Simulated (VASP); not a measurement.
# SnO (P4/nmm) in VASP: single point with LDA

Aim: the single point of SnO with LDA.

Everything below comes from runs of VASP 6.6.1. Logs are shortened: lines on timing, memory, paths and dates and some standing lists are left out, and cuts for length are marked.

## 1. The cell of the first run

The structure is tetragonal, space group P4/nmm (No. 129). Conventional cell: a = 3.769 Å, b = 3.769 Å, c = 4.664 Å, α = 90.00°, β = 90.00°, γ = 90.00°. Sn (site symmetry 4mm) has 4 O at 2.20 Å within 2.9 Å. O (site symmetry -4m2) has 4 Sn at 2.20 Å and 4 O at 2.66 Å within 2.9 Å.

## 2. Single point, LDA

INCAR reads:

```
PREC     = Accurate       # precision mode
ENCUT    = 600            # plane-wave cutoff, eV
EDIFF    = 1E-6           # SCF threshold, eV
ISMEAR   = 0              # smearing method
SIGMA    = 0.01           # smearing width, eV
LREAL    = Auto         
LASPH    = T              # aspherical terms in the spheres
NELM     = 120            # most SCF steps
ALGO     = Normal         # electronic algorithm
ISIF     = 2              # what is computed and relaxed
LWAVE    = F              # write WAVECAR
LCHARG   = F              # write CHGCAR
GGA      = CA             # functional
NBANDS   = 182            # bands
GGA_COMPAT= F
```

KPOINTS reads:

```
Automatic mesh
0
Gamma
  1 1 1
  0.25 0.25 0.25
```

POSCAR reads:

```
SnO
1.0
    7.5371904042      0.0000000000      0.0000000000
    0.0000000000      7.5371904042      0.0000000000
    0.0000000000      0.0000000000      9.3287314146
Sn O
16 16
Direct
    0.0000000000      0.2500000000      0.1223935596
    0.2500000000      0.0000000000      0.3776064404
    0.0000000000      0.2500000000      0.6223935596
    0.2500000000      0.0000000000      0.8776064404
    0.0000000000      0.7500000000      0.1223935596
    0.2500000000      0.5000000000      0.3776064404
    0.0000000000      0.7500000000      0.6223935596
    0.2500000000      0.5000000000      0.8776064404
    0.5000000000      0.2500000000      0.1223935596
    0.7500000000      0.0000000000      0.3776064404
    0.5000000000      0.2500000000      0.6223935596
    0.7500000000      0.0000000000      0.8776064404
    0.5000000000      0.7500000000      0.1223935596
    0.7500000000      0.5000000000      0.3776064404
    0.5000000000      0.7500000000      0.6223935596
    0.7500000000      0.5000000000      0.8776064404
    0.2500000000      0.2500000000      0.0000000000
    0.0000000000      0.0000000000      0.0000000000
    0.2500000000      0.2500000000      0.5000000000
    0.0000000000      0.0000000000      0.5000000000
    0.2500000000      0.7500000000      0.0000000000
    0.0000000000      0.5000000000      0.0000000000
    0.2500000000      0.7500000000      0.5000000000
    0.0000000000      0.5000000000      0.5000000000
    0.7500000000      0.2500000000      0.0000000000
    0.5000000000      0.0000000000      0.0000000000
    0.7500000000      0.2500000000      0.5000000000
    0.5000000000      0.0000000000      0.5000000000
    0.7500000000      0.7500000000      0.0000000000
    0.5000000000      0.5000000000      0.0000000000
    0.7500000000      0.7500000000      0.5000000000
    0.5000000000      0.5000000000      0.5000000000
```

Potentials or basis: VASP PAW LDA potentials, release 64 (Sn_d, O).

Launch:

```
cat potpaw_LDA.64/Sn_d/POTCAR potpaw_LDA.64/O/POTCAR > POTCAR
mpirun -np 1 vasp_std > vasp.out
```

OUTCAR:

```text
PREC = Accurate
   ENCUT = 600
   EDIFF = 1E-6
   ISMEAR = 0
   LREAL = Auto
   LASPH = T
   NELM = 120
   ISIF = 2
   GGA = CA

 ion  position               nearest neighbor table
   1  0.000  0.250  0.122-  17 2.20  18 2.20  22 2.20  25 2.20   4 3.51   8 3.51  12 3.51  16 3.51
                            10 3.57   6 3.57  14 3.57   2 3.57
   2  0.250  0.000  0.378-  19 2.20  20 2.20  23 2.20  28 2.20   3 3.51   7 3.51  11 3.51  15 3.51
                             9 3.57   5 3.57  13 3.57   1 3.57
   3  0.000  0.250  0.622-  19 2.20  20 2.20  24 2.20  27 2.20   2 3.51   6 3.51  10 3.51  14 3.51
                             4 3.57  12 3.57   8 3.57  16 3.57
   4  0.250  0.000  0.878-  17 2.20  18 2.20  21 2.20  26 2.20   1 3.51   5 3.51   9 3.51  13 3.51
                             3 3.57  11 3.57   7 3.57  15 3.57
   5  0.000  0.750  0.122-  18 2.20  21 2.20  22 2.20  29 2.20   4 3.51   8 3.51  12 3.51  16 3.51
                            10 3.57   6 3.57  14 3.57   2 3.57
   6  0.250  0.500  0.378-  19 2.20  23 2.20  24 2.20  32 2.20   3 3.51   7 3.51  11 3.51  15 3.51
                             9 3.57   5 3.57  13 3.57   1 3.57
   7  0.000  0.750  0.622-  20 2.20  23 2.20  24 2.20  31 2.20   2 3.51   6 3.51  10 3.51  14 3.51
                             4 3.57  12 3.57   8 3.57  16 3.57
   8  0.250  0.500  0.878-  17 2.20  21 2.20  22 2.20  30 2.20   1 3.51   5 3.51   9 3.51  13 3.51
                             3 3.57  11 3.57   7 3.57  15 3.57
   9  0.500  0.250  0.122-  17 2.20  25 2.20  26 2.20  30 2.20   4 3.51   8 3.51  12 3.51  16 3.51
                            10 3.57   6 3.57  14 3.57   2 3.57
  10  0.750  0.000  0.378-  20 2.20  27 2.20  28 2.20  31 2.20   3 3.51   7 3.51  11 3.51  15 3.51
                             9 3.57   5 3.57  13 3.57   1 3.57
  11  0.500  0.250  0.622-  19 2.20  27 2.20  28 2.20  32 2.20   2 3.51   6 3.51  10 3.51  14 3.51
                             4 3.57  12 3.57   8 3.57  16 3.57
  12  0.750  0.000  0.878-  18 2.20  25 2.20  26 2.20  29 2.20   1 3.51   5 3.51   9 3.51  13 3.51
                             3 3.57  11 3.57   7 3.57  15 3.57
  13  0.500  0.750  0.122-  21 2.20  26 2.20  29 2.20  30 2.20   4 3.51   8 3.51  12 3.51  16 3.51
                            10 3.57   6 3.57  14 3.57   2 3.57
  14  0.750  0.500  0.378-  24 2.20  27 2.20  31 2.20  32 2.20   3 3.51   7 3.51  11 3.51  15 3.51
                             9 3.57   5 3.57  13 3.57   1 3.57
  15  0.500  0.750  0.622-  23 2.20  28 2.20  31 2.20  32 2.20   2 3.51   6 3.51  10 3.51  14 3.51
                             4 3.57  12 3.57   8 3.57  16 3.57
  16  0.750  0.500  0.878-  22 2.20  25 2.20  29 2.20  30 2.20   1 3.51   5 3.51   9 3.51  13 3.51
                             3 3.57  11 3.57   7 3.57  15 3.57
  17  0.250  0.250  0.000-   1 2.20   4 2.20   8 2.20   9 2.20
  18  0.000  0.000  0.000-   1 2.20   4 2.20   5 2.20  12 2.20
  19  0.250  0.250  0.500-   2 2.20   3 2.20   6 2.20  11 2.20
  20  0.000  0.000  0.500-   2 2.20   3 2.20   7 2.20  10 2.20
  21  0.250  0.750  0.000-   4 2.20   5 2.20   8 2.20  13 2.20
  22  0.000  0.500  0.000-   1 2.20   5 2.20   8 2.20  16 2.20
[... 8 lines left out ...]
  31  0.750  0.750  0.500-   7 2.20  10 2.20  14 2.20  15 2.20
  32  0.500  0.500  0.500-   6 2.20  11 2.20  14 2.20  15 2.20

  LATTYP: Found a simple tetragonal cell.
 ALAT       =     7.5371904042
 C/A-ratio  =     1.2376934792

  Lattice vectors:

 A1 = (   7.5371904042,   0.0000000000,   0.0000000000)
 A2 = (   0.0000000000,   7.5371904042,   0.0000000000)
 A3 = (   0.0000000000,   0.0000000000,   9.3287314146)

Analysis of symmetry for initial positions (statically):
=====================================================================
 Subroutine PRICEL returns following result:

  LATTYP: Found a simple tetragonal cell.
 ALAT       =     3.7685952021
 C/A-ratio  =     1.2376934792

  Lattice vectors:

 A1 = (   3.7685952021,   0.0000000000,   0.0000000000)
 A2 = (   0.0000000000,   3.7685952021,   0.0000000000)
 A3 = (   0.0000000000,   0.0000000000,   4.6643657073)

   8 primitive cells build up your supercell.

 Routine SETGRP: Setting up the symmetry group for a
 simple tetragonal supercell.

 Subroutine GETGRP returns: Found 16 space group operations
 (whereof  8 operations were pure point group operations)
 out of a pool of 16 trial point group operations.

The static configuration has the point symmetry D_2d.
 The point group associated with its full space group is D_4h.

Analysis of symmetry for dynamics (positions and initial velocities):
=====================================================================
 Subroutine PRICEL returns following result:

  LATTYP: Found a simple tetragonal cell.
 ALAT       =     3.7685952021
 C/A-ratio  =     1.2376934792

  Lattice vectors:

 A1 = (   3.7685952021,   0.0000000000,   0.0000000000)
 A2 = (   0.0000000000,   3.7685952021,   0.0000000000)
 A3 = (   0.0000000000,   0.0000000000,   4.6643657073)

   8 primitive cells build up your supercell.

 Routine SETGRP: Setting up the symmetry group for a
 simple tetragonal supercell.

 Subroutine GETGRP returns: Found 16 space group operations
 (whereof  8 operations were pure point group operations)
 out of a pool of 16 trial point group operations.

The dynamic configuration has the point symmetry D_2d.
 The point group associated with its full space group is D_4h.

 Subroutine INISYM returns: Found 16 space group operations
 (whereof  8 operations are pure point group operations),
 and found     8 'primitive' translations

----------------------------------------------------------------------------------------

                                     Primitive cell

  volume of cell :      66.2448

  direct lattice vectors                    reciprocal lattice vectors
     3.768595202  0.000000000  0.000000000     0.265350866  0.000000000  0.000000000
     0.000000000  3.768595202  0.000000000     0.000000000  0.265350866  0.000000000
     0.000000000  0.000000000  4.664365707     0.000000000  0.000000000  0.214391423

  length of vectors
     3.768595202  3.768595202  4.664365707     0.265350866  0.265350866  0.214391423

  position of ions in fractional coordinates (direct lattice)
     0.000000000  0.500000000  0.244787119
     0.500000000  0.000000000  0.755212881
     0.500000000  0.500000000  0.000000000
     0.000000000  0.000000000  0.000000000

  ion indices of the primitive-cell ions
   primitive index   ion index
                 1           1
                 2           4
                 3          17
                 4          18

----------------------------------------------------------------------------------------

 KPOINTS: Automatic mesh

Automatic generation of k-mesh.
 Grid dimensions read from file:
 generate k-points for:    1    1    1

 Generating k-lattice:

  Cartesian coordinates                     Fractional coordinates (reciprocal lattice)
     0.132675433  0.000000000  0.000000000     1.000000000  0.000000000  0.000000000
     0.000000000  0.132675433  0.000000000     0.000000000  1.000000000  0.000000000
     0.000000000  0.000000000  0.107195711     0.000000000  0.000000000  1.000000000

  Length of vectors
     0.132675433  0.132675433  0.107195711

  Shift w.r.t. Gamma in fractional coordinates (k-lattice)
     0.250000000  0.250000000  0.250000000

 Subroutine IBZKPT returns following result:
 ===========================================

 Found      1 irreducible k-points:

 Following reciprocal coordinates:
            Coordinates               Weight
  0.250000  0.250000  0.250000      8.000000
   k-points           NKPTS =      1   k-points in BZ     NKDIM =      1   number of bands    NBANDS=    182
   number of dos      NEDOS =    301   number of ions     NIONS =     32
   total plane-waves  NPLWV = 288000
   dimension x,y,z NGX =    60 NGY =   60 NGZ =   80
   dimension x,y,z NGXF=   120 NGYF=  120 NGZF=  160
   ions per type =              16  16
   NGX,Y,Z   is equivalent  to a cutoff of  13.23, 13.23, 14.26 a.u.
   NGXF,Y,Z  is equivalent  to a cutoff of  26.47, 26.47, 28.51 a.u.
 SYSTEM =  unknown system
   PREC   = accura    normal or accurate (medium, high low for compatibility)
   ISTART =      0    job   : 0-new  1-cont  2-samecut
   ICHARG =      2    charge: 1-file 2-atom 10-const
   ISPIN  =      1    spin polarized calculation?
   LNONCOLLINEAR =      F non collinear calculations
   LSORBIT =      F    spin-orbit coupling
   LASPH  =      T    aspherical Exc in radial PAW
   ENCUT  =  600.0 eV  44.10 Ry    6.64 a.u.  15.05 15.05 18.63*2*pi/ulx,y,z
   NELM   =    120;   NELMIN=  2; NELMDL= -5     # of ELM steps
   EDIFF  = 0.1E-05   stopping-criterion for ELM
   LREAL  =      T    real-space projection
   EDIFFG = 0.1E-04   stopping-criterion for IOM
   NSW    =      0    number of steps for IOM
   IBRION =     -1    ionic relax: 0-MD 1-quasi-New 2-CG
   NFREE  =      0    steps in history (QN), initial steepest desc. (CG)
   ISIF   =      2    stress and relaxation
   ISYM   =      2    0-nonsym 1-usesym 2-fastsym
   POTIM  = 0.5000    time-step for ionic-motion
   TEBEG  =    0.0;   TEEND  =   0.0 temperature during run
   PSTRESS=    0.0 pullay stress
   NELECT =     320.0000    total number of electrons
   NUPDOWN=      -1.0000    fix difference up-down
   EMIN   =  10.00;   EMAX   =-10.00  energy-range for DOS
   EFERMI =   0.00;   METHOD = LEGACY
   ISMEAR =     0;   SIGMA  =   0.01  broadening in eV -4-tet -1-fermi 0-gaus
   EFERMI_NEDOS =   21; number of points for ismear=-14 and -15
   IALGO  =     38    algorithm
   IMIX   =      4    mixing-type and parameters
     AMIX     =   0.40;   BMIX     =  1.00
     AMIX_MAG =   1.60;   BMIX_MAG =  1.00
  volume/ion in A,a.u.               =      16.56       111.76
  Fermi-wavevector in a.u.,A,eV,Ry     =   1.383708  2.614828 26.050347  1.914647
  Thomas-Fermi vector in A             =   2.508280
   LORBIT       =      0    0 simple, 1 ext, 2 COOP (PROOUT), +10 PAW based schemes
   GGA     = CA    functional components
   LHFCALC =     F    Hartree Fock is set to
   AEXX    =    0.0000 exact exchange contribution
   IVDW    =     0    specifies the selected vdW correction
   LEPSILON=     F    determine dielectric tensor
   LRPA    =     F    only Hartree local field effects (RPA)
 non-spin polarized calculation
 Gauss-broadening in eV      SIGMA  =   0.01
  energy-cutoff  :      600.00
  volume of cell :      529.96
 maximum number of plane-waves:     17678
 NGX is ok and might be reduce to    60
   NGX = 31   NGY = 31   NGZ = 37

 number of electron     320.0000157 magnetization

 Free energy of the ion-electron system (eV)
  ---------------------------------------------------
  ext. energy  EPLUGINS =         0.00000000
  ---------------------------------------------------
  free energy    TOTEN  =      -205.95190376 eV

  energy without entropy =     -205.95190376  energy(sigma->0) =     -205.95190376

 E-fermi :   7.5643     XC(G=0): -10.9721

 val. band max:        7.4504254217   @ k =   0.2500   0.2500   0.2500
 cond. band min:       8.2513764998   @ k =   0.2500   0.2500   0.2500
 fundamental gap:      0.8009510781
 Fermi energy:         7.5643163310

 k-point     1 :       0.2500    0.2500    0.2500
  band No.  band energies     occupation
      1     -14.4277      2.00000
      2     -14.4142      2.00000
      3     -14.3909      2.00000
      4     -14.3763      2.00000
      5     -14.3763      2.00000
      6     -14.3747      2.00000
[... 164 lines left out ...]
    171      10.2953      0.00000
    172      10.3715      0.00000
 [bands above 172 left out]

------------------------ aborting loop because EDIFF is reached ----------------------------------------

  FORCE on cell =-STRESS in cart. coord.  units (eV):
  Direction    XX          YY          ZZ          XY          YZ          ZX
  --------------------------------------------------------------------------------------
  -------------------------------------------------------------------------------------
  Total        1.8006164      1.8006164      1.6467242      0.0000000      0.0000000      0.0000000
  in kB        5.4436503      5.4436503      4.9784011      0.0000000      0.0000000      0.0000000
  external PRESSURE =       5.2885672 kB  Pullay stress =       0.0000000 kB

 VOLUME and BASIS-vectors are now :
 -----------------------------------------------------------------------------
  energy-cutoff  :      600.00
  volume of cell :      529.96
      direct lattice vectors                 reciprocal lattice vectors
     7.537190404  0.000000000  0.000000000     0.132675433  0.000000000  0.000000000
     0.000000000  7.537190404  0.000000000     0.000000000  0.132675433  0.000000000
     0.000000000  0.000000000  9.328731415     0.000000000  0.000000000  0.107195711

 POSITION                                       TOTAL-FORCE (eV/Angst)
 -----------------------------------------------------------------------------------
      0.00000      1.88430      1.14178         0.000000      0.000000      0.098607
      1.88430      0.00000      3.52259        -0.000000      0.000000     -0.098607
      0.00000      1.88430      5.80614         0.000000     -0.000000      0.098607
      1.88430      0.00000      8.18695         0.000000      0.000000     -0.098607
      0.00000      5.65289      1.14178         0.000000     -0.000000      0.098607
      1.88430      3.76860      3.52259        -0.000000      0.000000     -0.098607
[... 24 lines left out ...]
      5.65289      5.65289      4.66437         0.000000     -0.000000     -0.000000
      3.76860      3.76860      4.66437        -0.000000      0.000000      0.000000
 -----------------------------------------------------------------------------------
    total drift:                                0.000000     -0.000000     -0.000000

  FREE ENERGIE OF THE ION-ELECTRON SYSTEM (eV)
  ---------------------------------------------------
  free  energy   TOTEN  =      -205.9519037582 eV

  energy  without entropy=     -205.9519037582  energy(sigma->0) =     -205.95190376
```

It took 2.1 min on 1 thread of Intel Xeon 6975P-C (Granite Rapids), shared host; peak memory 0.46 GiB.

Results:

```
Free energy            : -205.9519 eV
Pressure               : 0.5 GPa
Largest force          : 0.099 eV/Å
Band gap on the k mesh : 0.80 eV
```

Forces on the atoms (eV/Å):
```
Sn   0.000  0.000  0.099
Sn   0.000  0.000 -0.099
Sn   0.000  0.000  0.099
Sn   0.000  0.000 -0.099
Sn   0.000  0.000  0.099
Sn   0.000  0.000 -0.099
Sn   0.000  0.000  0.099
Sn   0.000  0.000 -0.099
Sn   0.000  0.000  0.099
Sn   0.000  0.000 -0.099
Sn   0.000  0.000  0.099
Sn   0.000  0.000 -0.099
Sn   0.000  0.000  0.099
Sn   0.000  0.000 -0.099
Sn   0.000  0.000  0.099
Sn   0.000  0.000 -0.099
O    0.000  0.000  0.000
O    0.000  0.000  0.000
O    0.000  0.000  0.000
O    0.000  0.000  0.000
O    0.000  0.000  0.000
O    0.000  0.000  0.000
O    0.000  0.000  0.000
O    0.000  0.000  0.000
O    0.000  0.000  0.000
O    0.000  0.000  0.000
O    0.000  0.000  0.000
O    0.000  0.000  0.000
O    0.000  0.000  0.000
O    0.000  0.000  0.000
O    0.000  0.000  0.000
O    0.000  0.000  0.000
```

Levels at points of the mesh, in eV from the valence-band top:
```tsv
k point	band 158	band 159	band 160	band 161	band 162	band 163
(0.25, 0.25, 0.25)	-1.50	-0.98	0.00	0.80	1.52	1.77
```

Caveat: the k points lie up to 0.83 Å⁻¹ apart; spin-orbit coupling is left out, which moves the levels of the heavy elements; a shifted mesh leaves out Γ, where band edges can lie. A k mesh can miss the band edges.
